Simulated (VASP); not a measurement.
# Na3Ga (Pm-3m) in VASP: a series of runs

The runs below take Na3Ga through single point, with r2SCAN.

Everything below comes from runs of VASP 6.6.1. Logs are shortened: lines on timing, memory, paths and dates and some standing lists are left out, and cuts for length are marked.

## 1. Starting point

It takes space group Pm-3m (No. 221, cubic). Conventional cell: a = 4.750 Å, b = 4.750 Å, c = 4.750 Å, α = 90.00°, β = 90.00°, γ = 90.00°. Na (site symmetry 4/mmm) has 8 Na at 3.36 Å and 4 Ga at 3.36 Å as nearest neighbours. Around Ga (site symmetry m-3m) lie 12 Na at 3.36 Å.

The cell comes from a database or a generator and needn't be the stable form of this composition.

## 2. Single point, r2SCAN

File POSCAR:

```
Na3Ga
1.0
    4.7500219722      0.0000000000      0.0000000000
    0.0000000000      4.7500219722      0.0000000000
    0.0000000000      0.0000000000      4.7500219722
Na Ga
3 1
Direct
    0.5000000000      0.0000000000      0.5000000000
    0.0000000000      0.5000000000      0.5000000000
    0.5000000000      0.5000000000      0.0000000000
    0.0000000000      0.0000000000      0.0000000000
```

File INCAR.step1:

```
ALGO = Normal ; EDIFF = 1E-4
ENCUT = 520 ; GGA = PE
ISMEAR = -1 ; LASPH = True
LCHARG = False ; LREAL = False
LWAVE = True ; NBANDS = 25
NELM = 60 ; PREC = Accurate
SIGMA = 0.1
```

File INCAR.step2:

```
ALGO = Normal ; EDIFF = 1E-6
ENCUT = 520 ; ISIF = 2
ISMEAR = -1 ; ISTART = 1
LASPH = True ; LCHARG = False
LMIXTAU = True ; LREAL = False
LWAVE = False ; METAGGA = R2SCAN
NBANDS = 25 ; NELM = 60
PREC = Accurate ; SIGMA = 0.1
```

File KPOINTS:

```
k-points
0
Gamma
  5 5 5
```

Potentials or basis: VASP PAW PBE potentials, release 64 (Na_pv, Ga_d).

Launch:

```console
$ cat potpaw_PBE.64/Na_pv/POTCAR potpaw_PBE.64/Ga_d/POTCAR > POTCAR
$ cp INCAR.step1 INCAR
$ mpirun -np 1 vasp_std > vasp.out
$ cp INCAR.step2 INCAR
$ mpirun -np 1 vasp_std > vasp.out
```

OUTCAR:

```text
EDIFF = 1E-6
   ENCUT = 520
   ISIF = 2
   ISMEAR = -1
   ISTART = 1
   LASPH = True
   LREAL = False
   METAGGA = R2SCAN
   NELM = 60
   PREC = Accurate

 ion  position               nearest neighbor table
   1  0.500  0.000  0.500-
   2  0.000  0.500  0.500-
   3  0.500  0.500  0.000-
   4  0.000  0.000  0.000-

  LATTYP: Found a simple cubic cell.
 ALAT       =     4.7500219722

  Lattice vectors:

 A1 = (   4.7500219722,   0.0000000000,   0.0000000000)
 A2 = (   0.0000000000,   4.7500219722,   0.0000000000)
 A3 = (   0.0000000000,   0.0000000000,   4.7500219722)

Analysis of symmetry for initial positions (statically):
=====================================================================
 Subroutine PRICEL returns:
 Original cell was already a primitive cell.

 Routine SETGRP: Setting up the symmetry group for a
 simple cubic supercell.

 Subroutine GETGRP returns: Found 48 space group operations
[... 9 lines left out ...]

 Routine SETGRP: Setting up the symmetry group for a
 simple cubic supercell.

 Subroutine GETGRP returns: Found 48 space group operations
[... 11 lines left out ...]
                                     Primitive cell

  volume of cell :     107.1734

  direct lattice vectors                    reciprocal lattice vectors
     4.750021972  0.000000000  0.000000000     0.210525342  0.000000000  0.000000000
     0.000000000  4.750021972  0.000000000     0.000000000  0.210525342  0.000000000
     0.000000000  0.000000000  4.750021972     0.000000000  0.000000000  0.210525342

  length of vectors
     4.750021972  4.750021972  4.750021972     0.210525342  0.210525342  0.210525342

  position of ions in fractional coordinates (direct lattice)
     0.500000000  0.000000000  0.500000000
     0.000000000  0.500000000  0.500000000
     0.500000000  0.500000000  0.000000000
     0.000000000  0.000000000  0.000000000

  ion indices of the primitive-cell ions
   primitive index   ion index
                 1           1
                 2           2
                 3           3
                 4           4

----------------------------------------------------------------------------------------

 KPOINTS: k-points

Automatic generation of k-mesh.
 Grid dimensions read from file:
 generate k-points for:    5    5    5

 Generating k-lattice:

[... 42 lines left out ...]
   LSORBIT =      F    spin-orbit coupling
   LASPH  =      T    aspherical Exc in radial PAW
   ENCUT  =  520.0 eV  38.22 Ry    6.18 a.u.   8.83  8.83  8.83*2*pi/ulx,y,z
   NELM   =     60;   NELMIN=  2; NELMDL=  0     # of ELM steps
   EDIFF  = 0.1E-05   stopping-criterion for ELM
   LREAL  =      F    real-space projection
   EDIFFG = 0.1E-04   stopping-criterion for IOM
   NSW    =      0    number of steps for IOM
   IBRION =     -1    ionic relax: 0-MD 1-quasi-New 2-CG
   NFREE  =      0    steps in history (QN), initial steepest desc. (CG)
   ISIF   =      2    stress and relaxation
   ISYM   =      2    0-nonsym 1-usesym 2-fastsym
   POTIM  = 0.5000    time-step for ionic-motion
   TEBEG  =    0.0;   TEEND  =   0.0 temperature during run
   PSTRESS=    0.0 pullay stress
   NELECT =      34.0000    total number of electrons
   NUPDOWN=      -1.0000    fix difference up-down
   EMIN   =  10.00;   EMAX   =-10.00  energy-range for DOS
   EFERMI =   0.00;   METHOD = LEGACY
   ISMEAR =    -1;   SIGMA  =   0.10  broadening in eV -4-tet -1-fermi 0-gaus
   EFERMI_NEDOS =   21; number of points for ismear=-14 and -15
   IALGO  =     38    algorithm
   IMIX   =      4    mixing-type and parameters
     AMIX     =   0.40;   BMIX     =  1.00
     AMIX_MAG =   1.60;   BMIX_MAG =  1.00
  volume/ion in A,a.u.               =      26.79       180.81
  Fermi-wavevector in a.u.,A,eV,Ry     =   1.116535  2.109944 16.961696  1.246650
  Thomas-Fermi vector in A             =   2.253149
   LORBIT       =      0    0 simple, 1 ext, 2 COOP (PROOUT), +10 PAW based schemes
   METAGGA = R2SCAN    functional components
   LHFCALC =     F    Hartree Fock is set to
   AEXX    =    0.0000 exact exchange contribution
   IVDW    =     0    specifies the selected vdW correction
   LEPSILON=     F    determine dielectric tensor
   LRPA    =     F    only Hartree local field effects (RPA)
 non-spin polarized calculation
  energy-cutoff  :      520.00
  volume of cell :      107.17
 maximum number of plane-waves:      2945
 NGX is ok and might be reduce to    36
   NGX = 17   NGY = 17   NGZ = 17

 number of electron      33.9999995 magnetization

 Free energy of the ion-electron system (eV)
  ---------------------------------------------------
  ext. energy  EPLUGINS =         0.00000000
  ---------------------------------------------------
  free energy    TOTEN  =       -21.90433202 eV

  energy without entropy =      -21.84177824  energy(sigma->0) =      -21.87305513

 E-fermi :   1.5511     XC(G=0):  -8.4439

 val. band max:        1.3510348698   @ k =   0.4000   0.2000   0.2000
 cond. band min:       1.5518479784   @ k =   0.0000   0.0000   0.0000
 fundamental gap:      0.2008131086
 Fermi energy:         1.5510998833

 k-point     1 :       0.0000    0.0000    0.0000
  band No.  band energies     occupation
      1     -24.2045      2.00000
      2     -24.2045      2.00000
      3     -24.2045      2.00000
      4     -24.1138      2.00000
      5     -24.1138      2.00000
      6     -24.1138      2.00000
[... 269 lines left out ...]
     24      11.1342      0.00000
     25      11.1342      0.00000

------------------------ aborting loop because EDIFF is reached ----------------------------------------

  FORCE on cell =-STRESS in cart. coord.  units (eV):
  Direction    XX          YY          ZZ          XY          YZ          ZX
  --------------------------------------------------------------------------------------
  -------------------------------------------------------------------------------------
  Total        0.2232997      0.2232997      0.2232997      0.0000000      0.0000000      0.0000000
  in kB        3.3381970      3.3381970      3.3381970      0.0000000      0.0000000      0.0000000
  external PRESSURE =       3.3381970 kB  Pullay stress =       0.0000000 kB

 VOLUME and BASIS-vectors are now :
 -----------------------------------------------------------------------------
  energy-cutoff  :      520.00
  volume of cell :      107.17
      direct lattice vectors                 reciprocal lattice vectors
     4.750021972  0.000000000  0.000000000     0.210525342  0.000000000  0.000000000
     0.000000000  4.750021972  0.000000000     0.000000000  0.210525342  0.000000000
     0.000000000  0.000000000  4.750021972     0.000000000  0.000000000  0.210525342

 POSITION                                       TOTAL-FORCE (eV/Angst)
 -----------------------------------------------------------------------------------
      2.37501      0.00000      2.37501         0.000000      0.000000      0.000000
      0.00000      2.37501      2.37501         0.000000      0.000000      0.000000
      2.37501      2.37501      0.00000         0.000000      0.000000      0.000000
      0.00000      0.00000      0.00000         0.000000      0.000000      0.000000
 -----------------------------------------------------------------------------------
    total drift:                                0.000000      0.000000      0.000000

  FREE ENERGIE OF THE ION-ELECTRON SYSTEM (eV)
  ---------------------------------------------------
  free  energy   TOTEN  =       -21.9043320204 eV

  energy  without entropy=      -21.8417782392  energy(sigma->0) =      -21.87305513
```

OSZICAR.step1:

```text
N       E                     dE             d eps       ncg     rms          rms(c)
DAV:   1     0.272384568050E+03    0.27238E+03   -0.18361E+04   532   0.170E+03
DAV:   2     0.157315279962E+02   -0.25665E+03   -0.25177E+03   532   0.417E+02
DAV:   3    -0.637601681939E+01   -0.22108E+02   -0.21924E+02   625   0.131E+02
DAV:   4    -0.681565671363E+01   -0.43964E+00   -0.43930E+00   574   0.199E+01
DAV:   5    -0.682679023952E+01   -0.11134E-01   -0.11133E-01   645   0.324E+00    0.114E+00
DAV:   6    -0.673346250935E+01    0.93328E-01   -0.50336E-02   579   0.181E+00    0.612E-01
DAV:   7    -0.670454121055E+01    0.28921E-01   -0.56911E-02   583   0.143E+00    0.189E-01
DAV:   8    -0.670493257209E+01   -0.39136E-03   -0.88894E-03   545   0.664E-01    0.623E-02
DAV:   9    -0.670452663201E+01    0.40594E-03   -0.83473E-04   603   0.240E-01    0.102E-02
DAV:  10    -0.670453438791E+01   -0.77559E-05   -0.13726E-04   444   0.756E-02
   1 F= -.67045344E+01 E0= -.66745584E+01  d E =-.599519E-01
```

Run time: 44 s. Hardware: 1 thread of Intel Xeon 6975P-C (Granite Rapids), shared host; peak memory 0.21 GiB.

What came out:

```
Free energy            : -21.9043 eV
Pressure               : 0.3 GPa
Band gap on the k mesh : none (metal or under the smearing width)
```

Levels at points of the mesh, in eV from the Fermi level:
```tsv
k point	band 13	band 14	band 15	band 16	band 17	band 18	band 19	band 20	band 21	band 22
(0.00, 0.00, 0.00)	-15.08	-15.08	-6.67	0.00	0.76	0.76	0.76	3.49	3.49	7.16
```

Caveat: the PAW data sets were made with another functional, which shifts forces and pressure a little.

## 3. Single point, r2SCAN

This run uses another cell than the first one, of 27.64 Å³/atom, 1.032 times its volume.

File POSCAR:

```
Na3Ga
1.0
    4.7995049289      0.0000000000      0.0000000000
    0.0000000000      4.7995049289      0.0000000000
    0.0000000000      0.0000000000      4.7995049289
Na Ga
3 1
Direct
    0.5000000000      0.0000000000      0.5000000000
    0.0000000000      0.5000000000      0.5000000000
    0.5000000000      0.5000000000      0.0000000000
    0.0000000000      0.0000000000      0.0000000000
```

File INCAR.step1:

```
SYSTEM = Na3Ga
  PREC = Accurate
  ENCUT = 520
  ISMEAR = -1
  SIGMA = 0.1
  LREAL = .False.
  LASPH = .True.
  NELM = 80
  NBANDS = 25
  GGA = PE
  ALGO = Normal
  EDIFF = 1E-4
  LWAVE = .True.
  LCHARG = .False.
```

File INCAR.step2:

```
SYSTEM = Na3Ga
  PREC = Accurate
  ENCUT = 520
  EDIFF = 1E-7
  ISMEAR = -1
  SIGMA = 0.1
  LREAL = .False.
  LASPH = .True.
  NELM = 80
  ALGO = Normal
  ISIF = 2
  LWAVE = .False.
  LCHARG = .False.
  METAGGA = R2SCAN
  LMIXTAU = .True.
  NBANDS = 25
  ISTART = 1
```

File KPOINTS:

```
regular mesh
0
Gamma
  5 5 5
  0 0 0
```

Potentials or basis: VASP PAW PBE potentials, release 64 (Na_pv, Ga_d).

Launch:

```console
$ cat potpaw_PBE.64/Na_pv/POTCAR potpaw_PBE.64/Ga_d/POTCAR > POTCAR
$ cp INCAR.step1 INCAR
$ mpirun -np 1 vasp_std > vasp.out
$ cp INCAR.step2 INCAR
$ mpirun -np 1 vasp_std > vasp.out
```

OUTCAR:

```text
SYSTEM = Na3Ga
   PREC = Accurate
   ENCUT = 520
   EDIFF = 1E-7
   ISMEAR = -1
   LREAL = .False.
   LASPH = .True.
   NELM = 80
   ISIF = 2
   METAGGA = R2SCAN
   ISTART = 1

 ion  position               nearest neighbor table
   1  0.500  0.000  0.500-
   2  0.000  0.500  0.500-
   3  0.500  0.500  0.000-
   4  0.000  0.000  0.000-

  LATTYP: Found a simple cubic cell.
 ALAT       =     4.7995049289

  Lattice vectors:

 A1 = (   4.7995049289,   0.0000000000,   0.0000000000)
 A2 = (   0.0000000000,   4.7995049289,   0.0000000000)
 A3 = (   0.0000000000,   0.0000000000,   4.7995049289)

Analysis of symmetry for initial positions (statically):
=====================================================================
 Subroutine PRICEL returns:
 Original cell was already a primitive cell.

 Routine SETGRP: Setting up the symmetry group for a
 simple cubic supercell.
[... 151 lines left out ...]
  ext. energy  EPLUGINS =         0.00000000
  ---------------------------------------------------
  free energy    TOTEN  =       -21.90702816 eV

  energy without entropy =      -21.84406882  energy(sigma->0) =      -21.87554849

 E-fermi :   1.4182     XC(G=0):  -8.3325

 val. band max:        1.3597229315   @ k =   0.0000   0.0000   0.0000
 cond. band min:       1.6196566932   @ k =   0.4000   0.2000   0.2000
 fundamental gap:      0.2599337616
 Fermi energy:         1.4181714245

 k-point     1 :       0.0000    0.0000    0.0000
  band No.  band energies     occupation
      1     -24.3481      2.00000
      2     -24.3481      2.00000
      3     -24.3481      2.00000
      4     -24.2637      2.00000
      5     -24.2637      2.00000
      6     -24.2637      2.00000
[... 269 lines left out ...]
     24      10.7833      0.00000
     25      10.7833      0.00000

------------------------ aborting loop because EDIFF is reached ----------------------------------------

  FORCE on cell =-STRESS in cart. coord.  units (eV):
  Direction    XX          YY          ZZ          XY          YZ          ZX
  --------------------------------------------------------------------------------------
  -------------------------------------------------------------------------------------
  Total        0.0048905      0.0048905      0.0048905      0.0000000     -0.0000000      0.0000000
  in kB        0.0708725      0.0708725      0.0708725      0.0000000     -0.0000000      0.0000000
  external PRESSURE =       0.0708725 kB  Pullay stress =       0.0000000 kB

 VOLUME and BASIS-vectors are now :
 -----------------------------------------------------------------------------
  energy-cutoff  :      520.00
  volume of cell :      110.56
      direct lattice vectors                 reciprocal lattice vectors
     4.799504929  0.000000000  0.000000000     0.208354823  0.000000000  0.000000000
     0.000000000  4.799504929  0.000000000     0.000000000  0.208354823  0.000000000
     0.000000000  0.000000000  4.799504929     0.000000000  0.000000000  0.208354823

 POSITION                                       TOTAL-FORCE (eV/Angst)
 -----------------------------------------------------------------------------------
      2.39975      0.00000      2.39975         0.000000      0.000000      0.000000
      0.00000      2.39975      2.39975         0.000000      0.000000      0.000000
      2.39975      2.39975      0.00000         0.000000      0.000000      0.000000
      0.00000      0.00000      0.00000         0.000000      0.000000      0.000000
 -----------------------------------------------------------------------------------
    total drift:                                0.000000      0.000000      0.000000

  FREE ENERGIE OF THE ION-ELECTRON SYSTEM (eV)
  ---------------------------------------------------
  free  energy   TOTEN  =       -21.9070281643 eV

  energy  without entropy=      -21.8440688215  energy(sigma->0) =      -21.87554849
```

OUTCAR.step1:

```text
SYSTEM = Na3Ga
   PREC = Accurate
   ENCUT = 520
   ISMEAR = -1
   LREAL = .False.
   LASPH = .True.
[... 492 lines left out ...]
      0.00000      2.39975      2.39975         0.000000      0.000000      0.000000
      2.39975      2.39975      0.00000         0.000000      0.000000      0.000000
      0.00000      0.00000      0.00000         0.000000      0.000000      0.000000
 -----------------------------------------------------------------------------------
    total drift:                                0.000000      0.000000      0.000000

  FREE ENERGIE OF THE ION-ELECTRON SYSTEM (eV)
  ---------------------------------------------------
  free  energy   TOTEN  =        -6.7189016349 eV

  energy  without entropy=       -6.6585807484  energy(sigma->0) =       -6.68874119
```

OSZICAR.step1:

```text
N       E                     dE             d eps       ncg     rms          rms(c)
DAV:   1     0.271656673164E+03    0.27166E+03   -0.18356E+04   500   0.169E+03
DAV:   2     0.165448223544E+02   -0.25511E+03   -0.25106E+03   501   0.425E+02
DAV:   3    -0.634663729963E+01   -0.22891E+02   -0.22777E+02   611   0.134E+02
DAV:   4    -0.682330118121E+01   -0.47666E+00   -0.47635E+00   564   0.207E+01
DAV:   5    -0.683506387237E+01   -0.11763E-01   -0.11761E-01   623   0.337E+00    0.111E+00
DAV:   6    -0.674636225407E+01    0.88702E-01   -0.50133E-02   548   0.179E+00    0.594E-01
DAV:   7    -0.671889672698E+01    0.27466E-01   -0.54556E-02   631   0.139E+00    0.187E-01
DAV:   8    -0.671931238843E+01   -0.41566E-03   -0.85681E-03   537   0.660E-01    0.610E-02
DAV:   9    -0.671889253479E+01    0.41985E-03   -0.82822E-04   615   0.239E-01    0.100E-02
DAV:  10    -0.671890163491E+01   -0.91001E-05   -0.14721E-04   431   0.736E-02
   1 F= -.67189016E+01 E0= -.66887412E+01  d E =-.603209E-01
```

Wall time 50 s (1 thread of Intel Xeon 6975P-C (Granite Rapids), shared host); peak memory 0.21 GiB.

Results:

* Free energy: -21.9070 eV
* Pressure: 0.0 GPa
* Band gap on the k mesh: none (metal or under the smearing width)

Caveat: the PAW data sets were made with another functional, which shifts forces and pressure a little.

## 4. Single point, r2SCAN

This run uses another cell than the first one, of 28.49 Å³/atom, 1.063 times its volume.

File POSCAR:

```
Na3Ga
1.0
    4.8479880581      0.0000000000      0.0000000000
    0.0000000000      4.8479880581      0.0000000000
    0.0000000000      0.0000000000      4.8479880581
Na Ga
3 1
Direct
    0.5000000000      0.0000000000      0.5000000000
    0.0000000000      0.5000000000      0.5000000000
    0.5000000000      0.5000000000      0.0000000000
    0.0000000000      0.0000000000      0.0000000000
```

File INCAR.step1:

```
ALGO = Normal
EDIFF = 1E-4
ENCUT = 520
GGA = PE
ISMEAR = -1
LASPH = T
LCHARG = F
LREAL = F
LWAVE = T
NBANDS = 25
NELM = 60
PREC = Accurate
SIGMA = 0.1
```

File INCAR.step2:

```
ALGO = Normal
EDIFF = 1E-6
ENCUT = 520
ISIF = 2
ISMEAR = -1
ISTART = 1
LASPH = T
LCHARG = F
LMIXTAU = T
LREAL = F
LWAVE = F
METAGGA = R2SCAN
NBANDS = 25
NELM = 60
PREC = Accurate
SIGMA = 0.1
```

File KPOINTS:

```
k-points
0
Gamma
  5 5 5
```

Launch:

```console
$ cat potpaw_PBE.64/Na_pv/POTCAR potpaw_PBE.64/Ga_d/POTCAR > POTCAR
$ cp INCAR.step1 INCAR
$ mpirun -np 1 vasp_std > vasp.out
$ cp INCAR.step2 INCAR
$ mpirun -np 1 vasp_std > vasp.out
```

It took 48 s on 1 thread of Intel Xeon 6975P-C (Granite Rapids), shared host; peak memory 0.21 GiB.

The run converged. Its results:

- Free energy: -21.9005 eV
- Pressure: -0.5 GPa
- Band gap on the k mesh: none (metal or under the smearing width)

Levels at points of the mesh, in eV from the Fermi level:
| k point | band 14 | band 15 | band 16 | band 17 | band 18 | band 19 | band 20 | band 21 |
| --- | --- | --- | --- | --- | --- | --- | --- | --- |
| (0.00, 0.00, 0.00) | -15.11 | -6.52 | -0.12 | 0.73 | 0.73 | 0.73 | 3.41 | 3.41 |

Caveat: the PAW data sets were made with another functional, which shifts forces and pressure a little.

(Continued in part 2 of 2.)
